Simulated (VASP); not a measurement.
# LaCu2 (P6/mmm) in VASP: a series of runs

Runs on LaCu2. Level: r2SCAN. Tasks: single point.

Program: VASP 6.6.1. These are calculated values, not measurements. Logs are shortened: lines on timing, memory, paths and dates and some standing lists are left out, and cuts for length are marked.

### Step 1. The cell of the first run

It takes space group P6/mmm (No. 191, hexagonal). Conventional cell: a = 4.202 Å, b = 4.202 Å, c = 2.848 Å, α = 90.00°, β = 90.00°, γ = 120.00°. La (site symmetry 6/mmm) has 12 Cu at 2.81 Å and 2 La at 2.85 Å within 3.7 Å. Cu (site symmetry -6m2) has 5 Cu at 2.43 to 2.85 Å and 6 La at 2.81 Å within 3.2 Å.

### Step 2. Single point, r2SCAN

The input, POSCAR:

```
LaCu2
1.0
    4.2019027259      0.0000000000      0.0000000000
   -2.1009513630      3.6389545049      0.0000000000
    0.0000000000      0.0000000000      2.8480573873
La Cu
1 2
Direct
    0.0000000000      0.0000000000      0.0000000000
    0.3333333333      0.6666666667      0.5000000000
    0.6666666667      0.3333333333      0.5000000000
```

The input, INCAR.step1:

```
SYSTEM = LaCu2
  PREC = Accurate
  ENCUT = 520
  ISMEAR = -1
  SIGMA = 0.15
  LREAL = .False.
  LASPH = .True.
  NELM = 100
  NBANDS = 24
  GGA = PE
  ALGO = Normal
  EDIFF = 1E-4
  LWAVE = .True.
  LCHARG = .False.
```

The input, INCAR.step2:

```
SYSTEM = LaCu2
  PREC = Accurate
  ENCUT = 520
  EDIFF = 1E-6
  ISMEAR = -1
  SIGMA = 0.15
  LREAL = .False.
  LASPH = .True.
  NELM = 100
  ALGO = Normal
  ISIF = 2
  LWAVE = .False.
  LCHARG = .False.
  METAGGA = R2SCAN
  LMIXTAU = .True.
  NBANDS = 24
  ISTART = 1
```

The input, KPOINTS:

```
Automatic mesh
0
Gamma
  9 9 9
  0 0 0
```

Potentials or basis: VASP PAW PBE potentials, release 64 (La, Cu).

The run is started by

```sh
$ cat potpaw_PBE.64/La/POTCAR potpaw_PBE.64/Cu/POTCAR > POTCAR
$ cp INCAR.step1 INCAR
$ mpirun -np 1 vasp_std > vasp.out
$ cp INCAR.step2 INCAR
$ mpirun -np 1 vasp_std > vasp.out
```

OUTCAR:

```text
SYSTEM = LaCu2
   PREC = Accurate
   ENCUT = 520
   EDIFF = 1E-6
   ISMEAR = -1
   LREAL = .False.
   LASPH = .True.
   NELM = 100
   ISIF = 2
   METAGGA = R2SCAN
   ISTART = 1

 ion  position               nearest neighbor table
   1  0.000  0.000  0.000-   2 2.81   3 2.81   2 2.81   3 2.81   3 2.81   3 2.81   2 2.81   2 2.81
                             3 2.81   3 2.81   2 2.81   2 2.81
   2  0.333  0.667  0.500-   3 2.43   3 2.43   3 2.43   1 2.81   1 2.81   1 2.81   1 2.81   1 2.81
                             1 2.81
   3  0.667  0.333  0.500-   2 2.43   2 2.43   2 2.43   1 2.81   1 2.81   1 2.81   1 2.81   1 2.81
                             1 2.81

  LATTYP: Found a hexagonal cell.
 ALAT       =     4.2019027259
 C/A-ratio  =     0.6778018372

  Lattice vectors:

 A1 = (   4.2019027259,   0.0000000000,   0.0000000000)
 A2 = (  -2.1009513630,   3.6389545049,   0.0000000000)
 A3 = (   0.0000000000,   0.0000000000,   2.8480573873)

Analysis of symmetry for initial positions (statically):
=====================================================================
 Subroutine PRICEL returns:
 Original cell was already a primitive cell.

 Routine SETGRP: Setting up the symmetry group for a
 hexagonal supercell.

 Subroutine GETGRP returns: Found 24 space group operations
 (whereof 24 operations were pure point group operations)
 out of a pool of 24 trial point group operations.

The static configuration has the point symmetry D_6h.

Analysis of symmetry for dynamics (positions and initial velocities):
=====================================================================
 Subroutine PRICEL returns:
 Original cell was already a primitive cell.

 Routine SETGRP: Setting up the symmetry group for a
 hexagonal supercell.

 Subroutine GETGRP returns: Found 24 space group operations
 (whereof 24 operations were pure point group operations)
 out of a pool of 24 trial point group operations.

The dynamic configuration has the point symmetry D_6h.

 Subroutine INISYM returns: Found 24 space group operations
 (whereof 24 operations are pure point group operations),
 and found     1 'primitive' translations

----------------------------------------------------------------------------------------

                                     Primitive cell

  volume of cell :      43.5483

  direct lattice vectors                    reciprocal lattice vectors
     4.201902726  0.000000000  0.000000000     0.237987423  0.137402103  0.000000000
    -2.100951363  3.638954505  0.000000000     0.000000000  0.274804205  0.000000000
     0.000000000  0.000000000  2.848057387     0.000000000  0.000000000  0.351116520

  length of vectors
     4.201902726  4.201902726  2.848057387     0.274804205  0.274804205  0.351116520

  position of ions in fractional coordinates (direct lattice)
     0.000000000  0.000000000  0.000000000
     0.333333333  0.666666667  0.500000000
     0.666666667  0.333333333  0.500000000

  ion indices of the primitive-cell ions
   primitive index   ion index
                 1           1
                 2           2
                 3           3

----------------------------------------------------------------------------------------

 KPOINTS: Automatic mesh

Automatic generation of k-mesh.
 Grid dimensions read from file:
 generate k-points for:    9    9    9

 Generating k-lattice:

  Cartesian coordinates                     Fractional coordinates (reciprocal lattice)
     0.026443047  0.015266900  0.000000000     0.111111111 -0.000000000  0.000000000
     0.000000000  0.030533801  0.000000000     0.000000000  0.111111111  0.000000000
     0.000000000  0.000000000  0.039012947     0.000000000  0.000000000  0.111111111

  Length of vectors
     0.030533801  0.030533801  0.039012947

  Shift w.r.t. Gamma in fractional coordinates (k-lattice)
     0.000000000  0.000000000  0.000000000

 Subroutine IBZKPT returns following result:
 ===========================================

 Found     60 irreducible k-points:

 Following reciprocal coordinates:
            Coordinates               Weight
  0.000000  0.000000  0.000000      1.000000
  0.111111 -0.000000  0.000000      6.000000
  0.222222  0.000000  0.000000      6.000000
  0.333333 -0.000000  0.000000      6.000000
  0.444444  0.000000  0.000000      6.000000
  0.111111  0.111111  0.000000      6.000000
[... 16 lines left out ...]
  0.333333  0.222222  0.111111     24.000000
  0.333333  0.333333  0.111111      4.000000
 [... further k-points ...]
   k-points           NKPTS =     60   k-points in BZ     NKDIM =     60   number of bands    NBANDS=     24
   number of dos      NEDOS =    301   number of ions     NIONS =      3
   total plane-waves  NPLWV =  24576
   dimension x,y,z NGX =    32 NGY =   32 NGZ =   24
   dimension x,y,z NGXF=    64 NGYF=   64 NGZF=   48
   ions per type =               1   2
   NGX,Y,Z   is equivalent  to a cutoff of  12.66, 12.66, 14.01 a.u.
   NGXF,Y,Z  is equivalent  to a cutoff of  25.32, 25.32, 28.02 a.u.
 SYSTEM =  LaCu2
   PREC   = accura    normal or accurate (medium, high low for compatibility)
   ISTART =      1    job   : 0-new  1-cont  2-samecut
   ICHARG =      0    charge: 1-file 2-atom 10-const
   ISPIN  =      1    spin polarized calculation?
   LNONCOLLINEAR =      F non collinear calculations
   LSORBIT =      F    spin-orbit coupling
   LASPH  =      T    aspherical Exc in radial PAW
   ENCUT  =  520.0 eV  38.22 Ry    6.18 a.u.   7.81  7.81  5.30*2*pi/ulx,y,z
   NELM   =    100;   NELMIN=  2; NELMDL=  0     # of ELM steps
   EDIFF  = 0.1E-05   stopping-criterion for ELM
   LREAL  =      F    real-space projection
   EDIFFG = 0.1E-04   stopping-criterion for IOM
   NSW    =      0    number of steps for IOM
   IBRION =     -1    ionic relax: 0-MD 1-quasi-New 2-CG
   NFREE  =      0    steps in history (QN), initial steepest desc. (CG)
   ISIF   =      2    stress and relaxation
   ISYM   =      2    0-nonsym 1-usesym 2-fastsym
   POTIM  = 0.5000    time-step for ionic-motion
   TEBEG  =    0.0;   TEEND  =   0.0 temperature during run
   PSTRESS=    0.0 pullay stress
   NELECT =      33.0000    total number of electrons
   NUPDOWN=      -1.0000    fix difference up-down
   EMIN   =  10.00;   EMAX   =-10.00  energy-range for DOS
   EFERMI =   0.00;   METHOD = LEGACY
   ISMEAR =    -1;   SIGMA  =   0.15  broadening in eV -4-tet -1-fermi 0-gaus
   EFERMI_NEDOS =   21; number of points for ismear=-14 and -15
   IALGO  =     38    algorithm
   IMIX   =      4    mixing-type and parameters
     AMIX     =   0.40;   BMIX     =  1.00
     AMIX_MAG =   1.60;   BMIX_MAG =  1.00
  volume/ion in A,a.u.               =      14.52        97.96
  Fermi-wavevector in a.u.,A,eV,Ry     =   1.492528  2.820468 30.308862  2.227639
  Thomas-Fermi vector in A             =   2.605044
   LORBIT       =      0    0 simple, 1 ext, 2 COOP (PROOUT), +10 PAW based schemes
   METAGGA = R2SCAN    functional components
   LHFCALC =     F    Hartree Fock is set to
   AEXX    =    0.0000 exact exchange contribution
   IVDW    =     0    specifies the selected vdW correction
   LEPSILON=     F    determine dielectric tensor
   LRPA    =     F    only Hartree local field effects (RPA)
 non-spin polarized calculation
  energy-cutoff  :      520.00
  volume of cell :       43.55
 maximum number of plane-waves:      1217
 NGX is ok and might be reduce to    32
   NGX = 15   NGY = 15   NGZ = 11

 number of electron      32.9999997 magnetization

 Free energy of the ion-electron system (eV)
  ---------------------------------------------------
  ext. energy  EPLUGINS =         0.00000000
  ---------------------------------------------------
  free energy    TOTEN  =       -50.28946419 eV

  energy without entropy =      -50.17904654  energy(sigma->0) =      -50.23425536

 E-fermi :  11.5764     XC(G=0): -13.5527

 val. band max:       11.5746957241   @ k =   0.2222   0.2222   0.2222
 cond. band min:      11.6026995001   @ k =   0.2222   0.0000   0.2222
 fundamental gap:      0.0280037760
 Fermi energy:        11.5764452985

 k-point     1 :       0.0000    0.0000    0.0000
  band No.  band energies     occupation
      1     -22.0178      2.00000
      2      -5.3460      2.00000
      3      -5.3460      2.00000
      4      -2.5851      2.00000
      5       4.2211      2.00000
      6       6.5580      2.00000
[... 16 lines left out ...]
     23      15.6817      0.00000
     24      15.7056      0.00000

 k-point     2 :       0.1111   -0.0000    0.0000
  band No.  band energies     occupation
      1     -22.0107      2.00000
      2      -5.4459      2.00000
      3      -5.3593      2.00000
      4      -2.5844      2.00000
      5       4.5249      2.00000
      6       6.6096      2.00000
[... 16 lines left out ...]
     23      15.6588      0.00000
     24      15.6801      0.00000

 k-point     3 :       0.2222    0.0000    0.0000
  band No.  band energies     occupation
      1     -21.9927      2.00000
      2      -5.6831      2.00000
      3      -5.3929      2.00000
      4      -2.5828      2.00000
      5       5.2900      2.00000
      6       6.5627      2.00000
[... 16 lines left out ...]
     23      15.5960      0.00000
     24      15.6758      0.00000

 k-point     4 :       0.3333   -0.0000    0.0000
  band No.  band energies     occupation
      1     -21.9720      2.00000
      2      -5.9299      2.00000
      3      -5.4305      2.00000
      4      -2.5811      2.00000
      5       5.7038      2.00000
      6       6.6570      2.00000
[... 16 lines left out ...]
     23      15.5218      0.00000
     24      15.6712      0.00000

 k-point     5 :       0.4444    0.0000    0.0000
  band No.  band energies     occupation
      1     -21.9585      2.00000
      2      -6.0802      2.00000
      3      -5.4549      2.00000
      4      -2.5801      2.00000
      5       5.5148      2.00000
      6       6.9958      2.00000
[... 451 lines left out ...]
 k-point    22 :       0.2222    0.2222    0.1111
  band No.  band energies     occupation
      1     -21.8520      2.00000
      2      -5.8080      2.00000
      3      -5.4573      2.00000
      4      -3.4231      2.00000
      5       6.2318      2.00000
      6       6.5148      2.00000
[... 16 lines left out ...]
     23      15.4812      0.00000
     24      15.6626      0.00000

 k-point    23 :       0.3333    0.2222    0.1111
  band No.  band energies     occupation
      1     -21.8420      2.00000
      2      -5.8506      2.00000
      3      -5.5533      2.00000
      4      -3.4161      2.00000
      5       6.1142      2.00000
      6       6.7308      2.00000
[... 16 lines left out ...]
     23      15.4373      0.00000
     24      15.6760      0.00000

 k-point    24 :       0.3333    0.3333    0.1111
  band No.  band energies     occupation
      1     -21.8385      2.00000
      2      -5.7283      2.00000
      3      -5.7283      2.00000
      4      -3.4138      2.00000
      5       6.4433      2.00000
      6       6.4433      2.00000
[... 16 lines left out ...]
     23      15.4485      0.00000
     24      15.6926      0.00000

 [... further k-points ...]
[... 5 lines left out ...]
  --------------------------------------------------------------------------------------
  -------------------------------------------------------------------------------------
  Total       10.8776763     10.8776763     10.8306531     -0.0000000      0.0000000      0.0000000
  in kB      400.1984085    400.1984085    398.4683858     -0.0000000      0.0000000      0.0000000
  external PRESSURE =     399.6217342 kB  Pullay stress =       0.0000000 kB

 VOLUME and BASIS-vectors are now :
 -----------------------------------------------------------------------------
  energy-cutoff  :      520.00
  volume of cell :       43.55
      direct lattice vectors                 reciprocal lattice vectors
     4.201902726  0.000000000  0.000000000     0.237987423  0.137402103  0.000000000
    -2.100951363  3.638954505  0.000000000     0.000000000  0.274804205  0.000000000
     0.000000000  0.000000000  2.848057387     0.000000000  0.000000000  0.351116520

 POSITION                                       TOTAL-FORCE (eV/Angst)
 -----------------------------------------------------------------------------------
      0.00000      0.00000      0.00000         0.000000      0.000000      0.000000
     -0.00000      2.42597      1.42403        -0.000000      0.000000     -0.000000
      2.10095      1.21298      1.42403         0.000000     -0.000000      0.000000
 -----------------------------------------------------------------------------------
    total drift:                                0.000000      0.000000      0.000000

  FREE ENERGIE OF THE ION-ELECTRON SYSTEM (eV)
  ---------------------------------------------------
  free  energy   TOTEN  =       -50.2894641858 eV

  energy  without entropy=      -50.1790465394  energy(sigma->0) =      -50.23425536
```

Wall time 1.9 min (1 thread of Intel Xeon 6975P-C (Granite Rapids), shared host); peak memory 0.23 GiB.

Results:

```yaml
Free_energy: -50.2895 eV
Pressure: 40.0 GPa
```

Stress tensor (GPa, compression positive):
```
40.02  0.00  0.00
 0.00 40.02  0.00
 0.00  0.00 39.85
```

Caveat: the PAW data sets were made with another functional, which shifts forces and pressure a little; spin-orbit coupling is left out, which moves the levels of the heavy elements.

### Step 3. Single point, r2SCAN

This run uses another cell than the first one, of 15.32 Å³/atom, 1.055 times its volume.

The input, POSCAR:

```
LaCu2
1.0
    4.2362958409      0.0000000000      0.0000000000
   -2.1181479204      3.6687398162      0.0000000000
    0.0000000000      0.0000000000      2.9568334214
La Cu
1 2
Direct
    0.0000000000      0.0000000000      0.0000000000
    0.3333333333      0.6666666667      0.5000000000
    0.6666666667      0.3333333333      0.5000000000
```

The input, INCAR.step1:

```
ALGO     = Normal         # electronic algorithm
EDIFF    = 1E-4           # SCF threshold, eV
ENCUT    = 520            # plane-wave cutoff, eV
GGA      = PE             # functional
ISMEAR   = -1             # smearing method
LASPH    = T              # aspherical terms in the spheres
LCHARG   = F              # write CHGCAR
LREAL    = F              # projectors in reciprocal space
LWAVE    = T              # write WAVECAR
NBANDS   = 24             # bands
NELM     = 100            # most SCF steps
PREC     = Accurate       # precision mode
SIGMA    = 0.15           # smearing width, eV
```

The input, INCAR.step2:

```
ALGO     = Normal         # electronic algorithm
EDIFF    = 1E-6           # SCF threshold, eV
ENCUT    = 520            # plane-wave cutoff, eV
ISIF     = 2              # what is computed and relaxed
ISMEAR   = -1             # smearing method
ISTART   = 1            
LASPH    = T              # aspherical terms in the spheres
LCHARG   = T              # write CHGCAR
LELF     = T              # ELF
LMIXTAU  = T            
LREAL    = F              # projectors in reciprocal space
LVHAR    = T            
LWAVE    = F              # write WAVECAR
METAGGA  = R2SCAN         # meta-GGA
NBANDS   = 24             # bands
NELM     = 100            # most SCF steps
PREC     = Accurate       # precision mode
SIGMA    = 0.15           # smearing width, eV
```

The input, KPOINTS:

```
k-points
0
Gamma
  9 9 9
```

Potentials or basis: VASP PAW PBE potentials, release 64 (La, Cu).

The run is started by

```sh
$ cat potpaw_PBE.64/La/POTCAR potpaw_PBE.64/Cu/POTCAR > POTCAR
$ cp INCAR.step1 INCAR
$ mpirun -np 1 vasp_std > vasp.out
$ cp INCAR.step2 INCAR
$ mpirun -np 1 vasp_std > vasp.out
```

OUTCAR:

```text
EDIFF = 1E-6
   ENCUT = 520
   ISIF = 2
   ISMEAR = -1
   ISTART = 1
   LASPH = T
   LREAL = F
   METAGGA = R2SCAN
   NELM = 100
   PREC = Accurate

 ion  position               nearest neighbor table
   1  0.000  0.000  0.000-   2 2.86   3 2.86   2 2.86   3 2.86   3 2.86   3 2.86   2 2.86   2 2.86
                             3 2.86   3 2.86   2 2.86   2 2.86
   2  0.333  0.667  0.500-   3 2.45   3 2.45   3 2.45   1 2.86   1 2.86   1 2.86   1 2.86   1 2.86
                             1 2.86
[... 841 lines left out ...]
     23      14.5384      0.00000
     24      14.7830      0.00000

 [... further k-points ...]
[... 5 lines left out ...]
  --------------------------------------------------------------------------------------
  -------------------------------------------------------------------------------------
  Total        8.6200950      8.6200950      8.5808106      0.0000000      0.0000000      0.0000000
  in kB      300.5332861    300.5332861    299.1636644      0.0000000      0.0000000      0.0000000
  external PRESSURE =     300.0767455 kB  Pullay stress =       0.0000000 kB

 VOLUME and BASIS-vectors are now :
 -----------------------------------------------------------------------------
  energy-cutoff  :      520.00
  volume of cell :       45.95
      direct lattice vectors                 reciprocal lattice vectors
     4.236295841  0.000000000  0.000000000     0.236055280  0.136286579  0.000000000
    -2.118147920  3.668739816  0.000000000     0.000000000  0.272573159  0.000000000
     0.000000000  0.000000000  2.956833421     0.000000000  0.000000000  0.338199640

 POSITION                                       TOTAL-FORCE (eV/Angst)
 -----------------------------------------------------------------------------------
      0.00000      0.00000      0.00000         0.000000      0.000000      0.000000
     -0.00000      2.44583      1.47842        -0.000000      0.000000     -0.000000
      2.11815      1.22291      1.47842         0.000000     -0.000000      0.000000
 -----------------------------------------------------------------------------------
    total drift:                                0.000000      0.000000      0.000000

  FREE ENERGIE OF THE ION-ELECTRON SYSTEM (eV)
  ---------------------------------------------------
  free  energy   TOTEN  =       -50.8118546392 eV

  energy  without entropy=      -50.6893376406  energy(sigma->0) =      -50.75059614
```

Run time: 1.9 min. Hardware: 1 thread of Intel Xeon 6975P-C (Granite Rapids), shared host; peak memory 0.24 GiB.

Results:

| Item | Value |
| --- | --- |
| Free energy | -50.8119 eV |
| Pressure | 30.0 GPa |

Stress tensor (GPa, compression positive):
```
30.05  0.00  0.00
 0.00 30.05  0.00
 0.00  0.00 29.92
```

Levels at points of the mesh, in eV from the Fermi level:
| k point | band 13 | band 14 | band 15 | band 16 | band 17 | band 18 | band 19 | band 20 |
| --- | --- | --- | --- | --- | --- | --- | --- | --- |
| (0.00, 0.00, 0.00) | -3.45 | -3.13 | -3.13 | -1.01 | -1.01 | 0.36 | 2.13 | 2.86 |

Caveat: the PAW data sets were made with another functional, which shifts forces and pressure a little; spin-orbit coupling is left out, which moves the levels of the heavy elements.

(Continued in part 2 of 2.)
